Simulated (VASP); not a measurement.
# RbCd13 (Fm-3c) in VASP: single point with LDA

Aim: the single point of RbCd13 with LDA.

Everything below comes from runs of VASP 6.6.1. Logs are shortened: lines on timing, memory, paths and dates and some standing lists are left out, and cuts for length are marked.

### 1 Starting point

Symmetry: Fm-3c, No. 226, cubic system. The conventional cell has a = 13.501 Å, b = 13.501 Å, c = 13.501 Å, α = 90.00°, β = 90.00°, γ = 90.00°. Rb (site symmetry 432) is surrounded by 24 Cd at 3.91 Å. Cd (site symmetry m) is surrounded by 9 Cd at 2.80 to 3.04 Å. Around Cd (site symmetry m-3) lie 12 Cd at 2.93 Å.

The cell comes from a database or a generator and needn't be the stable form of this composition.

### 2 Single point, LDA

File INCAR:

```
SYSTEM = RbCd13
  ALGO = Normal
  EDIFF = 1E-6
  ENCUT = 520
  GGA = CA
  ISIF = 2
  ISMEAR = -1
  KPAR = 4
  LASPH = .TRUE.
  LCHARG = .FALSE.
  LREAL = Auto
  LWAVE = .FALSE.
  NBANDS = 185
  NELM = 60
  PREC = Accurate
  SIGMA = 0.05
```

File KPOINTS:

```
k-points
0
G
  5 5 5
  0 0 0
```

File POSCAR:

```
RbCd13
1.0
    0.0000000000      6.7504860826      6.7504860826
    6.7504860826      0.0000000000      6.7504860826
    6.7504860826      6.7504860826      0.0000000000
Rb Cd
2 26
Direct
    0.2500000000      0.2500000000      0.2500000000
    0.7500000000      0.7500000000      0.7500000000
    0.3010782948      0.9403049236      0.0596950764
    0.8010782948      0.1989217052      0.5596950764
    0.5596950764      0.4403049236      0.8010782948
    0.8010782948      0.4403049236      0.1989217052
    0.4403049236      0.8010782948      0.5596950764
    0.4403049236      0.1989217052      0.8010782948
    0.5596950764      0.8010782948      0.1989217052
    0.0596950764      0.9403049236      0.6989217052
    0.6989217052      0.9403049236      0.3010782948
    0.9403049236      0.6989217052      0.0596950764
    0.6989217052      0.3010782948      0.0596950764
    0.9403049236      0.0596950764      0.3010782948
    0.0596950764      0.3010782948      0.9403049236
    0.3010782948      0.6989217052      0.9403049236
    0.3010782948      0.0596950764      0.6989217052
    0.5596950764      0.1989217052      0.4403049236
    0.1989217052      0.8010782948      0.4403049236
    0.1989217052      0.4403049236      0.5596950764
    0.8010782948      0.5596950764      0.4403049236
    0.4403049236      0.5596950764      0.1989217052
    0.1989217052      0.5596950764      0.8010782948
    0.0596950764      0.6989217052      0.3010782948
    0.9403049236      0.3010782948      0.6989217052
    0.6989217052      0.0596950764      0.9403049236
    0.5000000000      0.5000000000      0.5000000000
    0.0000000000      0.0000000000      0.0000000000
```

Potentials or basis: VASP PAW LDA potentials, release 64 (Rb_sv, Cd).

Started as:

```sh
> cat potpaw_LDA.64/Rb_sv/POTCAR potpaw_LDA.64/Cd/POTCAR > POTCAR
> mpirun -np 4 vasp_std > vasp.out
```

OUTCAR:

```text
SYSTEM = RbCd13
   EDIFF = 1E-6
   ENCUT = 520
   GGA = CA
   ISIF = 2
   ISMEAR = -1
   LASPH = .TRUE.
   LREAL = Auto
   NELM = 60
   PREC = Accurate

 ion  position               nearest neighbor table
   1  0.250  0.250  0.250-   3 3.91   4 3.91   5 3.91   6 3.91   7 3.91   8 3.91   9 3.91  10 3.91
                            11 3.91  12 3.91  13 3.91  14 3.91  15 3.91  16 3.91  17 3.91  18 3.91
   2  0.750  0.750  0.750-   3 3.91   4 3.91   5 3.91   6 3.91   7 3.91   8 3.91   9 3.91  10 3.91
                            11 3.91  12 3.91  13 3.91  14 3.91  15 3.91  16 3.91  17 3.91  18 3.91
   3  0.301  0.940  0.060-   8 2.80   9 2.80  28 2.93  22 2.97  19 2.97  16 3.04  14 3.04  17 3.04
                            15 3.04  24 3.26   1 3.91   2 3.91
   4  0.801  0.199  0.560-  10 2.80  14 2.80  27 2.93  26 2.97  25 2.97  21 3.04   6 3.04   8 3.04
                            18 3.04   5 3.26   1 3.91   2 3.91
   5  0.560  0.440  0.801-  13 2.80  16 2.80  27 2.93  26 2.97  25 2.97  23 3.04   7 3.04   8 3.04
                            21 3.04   4 3.26   1 3.91   2 3.91
   6  0.801  0.440  0.199-  12 2.80  15 2.80  27 2.93  13 2.97  14 2.97  22 3.04   4 3.04   9 3.04
                            21 3.04  18 3.26   1 3.91   2 3.91
   7  0.440  0.801  0.560-  11 2.80  17 2.80  27 2.93  10 2.97  16 2.97  19 3.04   5 3.04  21 3.04
                             9 3.04  23 3.26   1 3.91   2 3.91
   8  0.440  0.199  0.801-   3 2.80  26 2.80  27 2.93  15 2.97  17 2.97   4 3.04   5 3.04  18 3.04
                            23 3.04  20 3.26   1 3.91   2 3.91
   9  0.560  0.801  0.199-   3 2.80  26 2.80  27 2.93  11 2.97  12 2.97  19 3.04  22 3.04   6 3.04
                             7 3.04  21 3.26   1 3.91   2 3.91
  10  0.060  0.940  0.699-   4 2.80  19 2.80  28 2.93  23 2.97   7 2.97  17 3.04  25 3.04  26 3.04
                            12 3.04  16 3.26   1 3.91   2 3.91
  11  0.699  0.940  0.301-   7 2.80  18 2.80  28 2.93  21 2.97   9 2.97  14 3.04  13 3.04  26 3.04
[... 21 lines left out ...]
  22  0.440  0.560  0.199-  13 2.80  16 2.80  27 2.93  24 2.97   3 2.97  18 3.04  20 3.04   6 3.04
                             9 3.04  19 3.26   1 3.91   2 3.91
  23  0.199  0.560  0.801-  12 2.80  15 2.80  27 2.93  16 2.97  10 2.97  19 3.04   5 3.04  20 3.04
                             8 3.04   7 3.26   1 3.91   2 3.91
  24  0.060  0.699  0.301-  20 2.80  21 2.80  28 2.93  22 2.97  19 2.97  16 3.04  14 3.04  12 3.04
                            11 3.04   3 3.26   1 3.91   2 3.91
  25  0.940  0.301  0.699-  20 2.80  21 2.80  28 2.93   5 2.97   4 2.97  13 3.04  10 3.04  17 3.04
                            15 3.04  26 3.26   1 3.91   2 3.91
  26  0.699  0.060  0.940-   8 2.80   9 2.80  28 2.93   5 2.97   4 2.97  13 3.04  10 3.04  11 3.04
                            12 3.04  25 3.26   1 3.91   2 3.91
  27  0.500  0.500  0.500-   4 2.93   5 2.93   6 2.93   7 2.93   8 2.93   9 2.93  18 2.93  19 2.93
                            20 2.93  21 2.93  22 2.93  23 2.93
  28  0.000  0.000  0.000-   3 2.93  10 2.93  11 2.93  12 2.93  13 2.93  14 2.93  15 2.93  16 2.93
                            17 2.93  24 2.93  25 2.93  26 2.93

  LATTYP: Found a face centered cubic cell.
 ALAT       =    13.5009721652

  Lattice vectors:

 A1 = (   0.0000000000,   6.7504860826,   6.7504860826)
 A2 = (   6.7504860826,   0.0000000000,   6.7504860826)
 A3 = (   6.7504860826,   6.7504860826,   0.0000000000)

Analysis of symmetry for initial positions (statically):
=====================================================================
 Subroutine PRICEL returns:
 Original cell was already a primitive cell.

 Routine SETGRP: Setting up the symmetry group for a
 face centered cubic supercell.

 Subroutine GETGRP returns: Found 48 space group operations
 (whereof 24 operations were pure point group operations)
 out of a pool of 48 trial point group operations.

The static configuration has the point symmetry T_h .
 The point group associated with its full space group is O_h .

Analysis of symmetry for dynamics (positions and initial velocities):
=====================================================================
 Subroutine PRICEL returns:
 Original cell was already a primitive cell.

 Routine SETGRP: Setting up the symmetry group for a
 face centered cubic supercell.

 Subroutine GETGRP returns: Found 48 space group operations
 (whereof 24 operations were pure point group operations)
 out of a pool of 48 trial point group operations.

The dynamic configuration has the point symmetry T_h .
 The point group associated with its full space group is O_h .

 Subroutine INISYM returns: Found 48 space group operations
 (whereof 24 operations are pure point group operations),
 and found     1 'primitive' translations

----------------------------------------------------------------------------------------

                                     Primitive cell

  volume of cell :     615.2266

  direct lattice vectors                    reciprocal lattice vectors
     0.000000000  6.750486083  6.750486083    -0.074068740  0.074068740  0.074068740
     6.750486083  0.000000000  6.750486083     0.074068740 -0.074068740  0.074068740
[... 88 lines left out ...]
 ===========================================

 Found     10 irreducible k-points:

 Following reciprocal coordinates:
            Coordinates               Weight
  0.000000  0.000000  0.000000      1.000000
  0.200000  0.000000  0.000000      8.000000
  0.400000  0.000000  0.000000      8.000000
  0.200000  0.200000  0.000000      6.000000
  0.400000  0.200000  0.000000     24.000000
 -0.400000  0.200000  0.000000     24.000000
 -0.200000  0.200000  0.000000     12.000000
  0.400000  0.400000  0.000000      6.000000
 -0.400000  0.400000  0.000000     12.000000
 -0.400000  0.400000  0.200000     24.000000
   k-points           NKPTS =     10   k-points in BZ     NKDIM =     10   number of bands    NBANDS=    185
   number of dos      NEDOS =    301   number of ions     NIONS =     28
   total plane-waves  NPLWV = 373248
   dimension x,y,z NGX =    72 NGY =   72 NGZ =   72
   dimension x,y,z NGXF=   144 NGYF=  144 NGZF=  144
   ions per type =               2  26
   NGX,Y,Z   is equivalent  to a cutoff of  12.54, 12.54, 12.54 a.u.
   NGXF,Y,Z  is equivalent  to a cutoff of  25.08, 25.08, 25.08 a.u.
 SYSTEM =  RbCd13
   PREC   = accura    normal or accurate (medium, high low for compatibility)
   ISTART =      0    job   : 0-new  1-cont  2-samecut
   ICHARG =      2    charge: 1-file 2-atom 10-const
   ISPIN  =      1    spin polarized calculation?
   LNONCOLLINEAR =      F non collinear calculations
   LSORBIT =      F    spin-orbit coupling
   LASPH  =      T    aspherical Exc in radial PAW
   ENCUT  =  520.0 eV  38.22 Ry    6.18 a.u.  17.75 17.75 17.75*2*pi/ulx,y,z
   NELM   =     60;   NELMIN=  2; NELMDL= -5     # of ELM steps
   EDIFF  = 0.1E-05   stopping-criterion for ELM
   LREAL  =      T    real-space projection
   EDIFFG = 0.1E-04   stopping-criterion for IOM
   NSW    =      0    number of steps for IOM
   IBRION =     -1    ionic relax: 0-MD 1-quasi-New 2-CG
   NFREE  =      0    steps in history (QN), initial steepest desc. (CG)
   ISIF   =      2    stress and relaxation
   ISYM   =      2    0-nonsym 1-usesym 2-fastsym
   POTIM  = 0.5000    time-step for ionic-motion
   TEBEG  =    0.0;   TEEND  =   0.0 temperature during run
   PSTRESS=    0.0 pullay stress
   NELECT =     330.0000    total number of electrons
   NUPDOWN=      -1.0000    fix difference up-down
   EMIN   =  10.00;   EMAX   =-10.00  energy-range for DOS
   EFERMI =   0.00;   METHOD = LEGACY
   ISMEAR =    -1;   SIGMA  =   0.05  broadening in eV -4-tet -1-fermi 0-gaus
   EFERMI_NEDOS =   21; number of points for ismear=-14 and -15
   IALGO  =     38    algorithm
   IMIX   =      4    mixing-type and parameters
     AMIX     =   0.40;   BMIX     =  1.00
     AMIX_MAG =   1.60;   BMIX_MAG =  1.00
  volume/ion in A,a.u.               =      21.97       148.28
  Fermi-wavevector in a.u.,A,eV,Ry     =   1.330151  2.513622 24.072828  1.769303
  Thomas-Fermi vector in A             =   2.459260
   LORBIT       =      0    0 simple, 1 ext, 2 COOP (PROOUT), +10 PAW based schemes
   GGA     = CA    functional components
   LHFCALC =     F    Hartree Fock is set to
   AEXX    =    0.0000 exact exchange contribution
   IVDW    =     0    specifies the selected vdW correction
   LEPSILON=     F    determine dielectric tensor
   LRPA    =     F    only Hartree local field effects (RPA)
 non-spin polarized calculation
  energy-cutoff  :      520.00
  volume of cell :      615.23
 maximum number of plane-waves:     16622
   NGX = 35   NGY = 35   NGZ = 35

 number of electron     330.0000072 magnetization

 Free energy of the ion-electron system (eV)
  ---------------------------------------------------
  ext. energy  EPLUGINS =         0.00000000
  ---------------------------------------------------
  free energy    TOTEN  =       -44.08400487 eV

  energy without entropy =      -44.04110967  energy(sigma->0) =      -44.06255727

 E-fermi :   2.6652     XC(G=0): -11.1357

 val. band max:        2.6119036001   @ k =  -0.4000   0.4000   0.2000
 cond. band min:       2.6912309895   @ k =  -0.4000   0.4000   0.2000
 fundamental gap:      0.0793273895
 Fermi energy:         2.6651691578

 k-point     1 :       0.0000    0.0000    0.0000
  band No.  band energies     occupation
      1     -24.3726      2.00000
      2     -24.3724      2.00000
      3      -8.6567      2.00000
      4      -8.6567      2.00000
      5      -8.6567      2.00000
      6      -8.6550      2.00000
[... 1789 lines left out ...]
    176       5.2353      0.00000
    177       5.2988      0.00000
 [bands above 177 left out]

------------------------ aborting loop because EDIFF is reached ----------------------------------------

  FORCE on cell =-STRESS in cart. coord.  units (eV):
  Direction    XX          YY          ZZ          XY          YZ          ZX
  --------------------------------------------------------------------------------------
  -------------------------------------------------------------------------------------
  Total        2.3349487      2.3349487      2.3349487      0.0000000      0.0000000      0.0000000
  in kB        6.0806891      6.0806891      6.0806891      0.0000000      0.0000000      0.0000000
  external PRESSURE =       6.0806891 kB  Pullay stress =       0.0000000 kB

 VOLUME and BASIS-vectors are now :
 -----------------------------------------------------------------------------
  energy-cutoff  :      520.00
  volume of cell :      615.23
      direct lattice vectors                 reciprocal lattice vectors
     0.000000000  6.750486083  6.750486083    -0.074068740  0.074068740  0.074068740
     6.750486083  0.000000000  6.750486083     0.074068740 -0.074068740  0.074068740
     6.750486083  6.750486083  0.000000000     0.074068740  0.074068740 -0.074068740

 POSITION                                       TOTAL-FORCE (eV/Angst)
 -----------------------------------------------------------------------------------
      3.37524      3.37524      3.37524         0.000000     -0.000000     -0.000000
     10.12573     10.12573     10.12573         0.000000     -0.000000      0.000000
      6.75049      2.43540      8.37994         0.000000      0.003433      0.000844
      5.12103      9.18588      6.75049        -0.000844      0.003433     -0.000000
      8.37994      9.18588      6.75049         0.000844      0.003433     -0.000000
      4.31509      6.75049      8.37994        -0.003433     -0.000000      0.000844
[... 20 lines left out ...]
      6.75049      6.75049      6.75049         0.000000     -0.000000      0.000000
      0.00000      0.00000      0.00000         0.000000     -0.000000      0.000000
 -----------------------------------------------------------------------------------
    total drift:                                0.000000      0.000000      0.000000

  FREE ENERGIE OF THE ION-ELECTRON SYSTEM (eV)
  ---------------------------------------------------
  free  energy   TOTEN  =       -44.0840048729 eV

  energy  without entropy=      -44.0411096690  energy(sigma->0) =      -44.06255727
```

It took 14 min on 4 MPI ranks of Intel Xeon Platinum 8375C at 2.90GHz (Ice Lake), shared host; peak memory 1 GiB.

What came out:

```yaml
Free_energy: -44.0840 eV
Pressure: 0.6 GPa
Largest_force: 0.004 eV/Å
Band_gap_on_the_k_mesh: none (metal or under the smearing width)
```

Forces on the atoms (eV/Å):
```
Rb   0.000  0.000  0.000
Rb   0.000  0.000  0.000
Cd   0.000  0.003  0.001
Cd  -0.001  0.003  0.000
Cd   0.001  0.003  0.000
Cd  -0.003  0.000  0.001
Cd   0.003  0.000  0.001
Cd   0.000  0.001 -0.003
Cd   0.000 -0.001  0.003
Cd  -0.003 -0.001  0.000
Cd   0.001  0.000 -0.003
Cd  -0.001  0.000 -0.003
Cd   0.003 -0.001  0.000
Cd   0.003  0.001  0.000
Cd   0.001  0.000  0.003
Cd  -0.003  0.001  0.000
Cd  -0.001  0.000  0.003
Cd  -0.003  0.000 -0.001
Cd   0.001 -0.003  0.000
Cd   0.000 -0.001 -0.003
Cd   0.000  0.001  0.003
Cd  -0.001 -0.003  0.000
Cd   0.003  0.000 -0.001
Cd   0.000  0.003 -0.001
Cd   0.000 -0.003  0.001
Cd   0.000 -0.003 -0.001
Cd   0.000  0.000  0.000
Cd   0.000  0.000  0.000
```
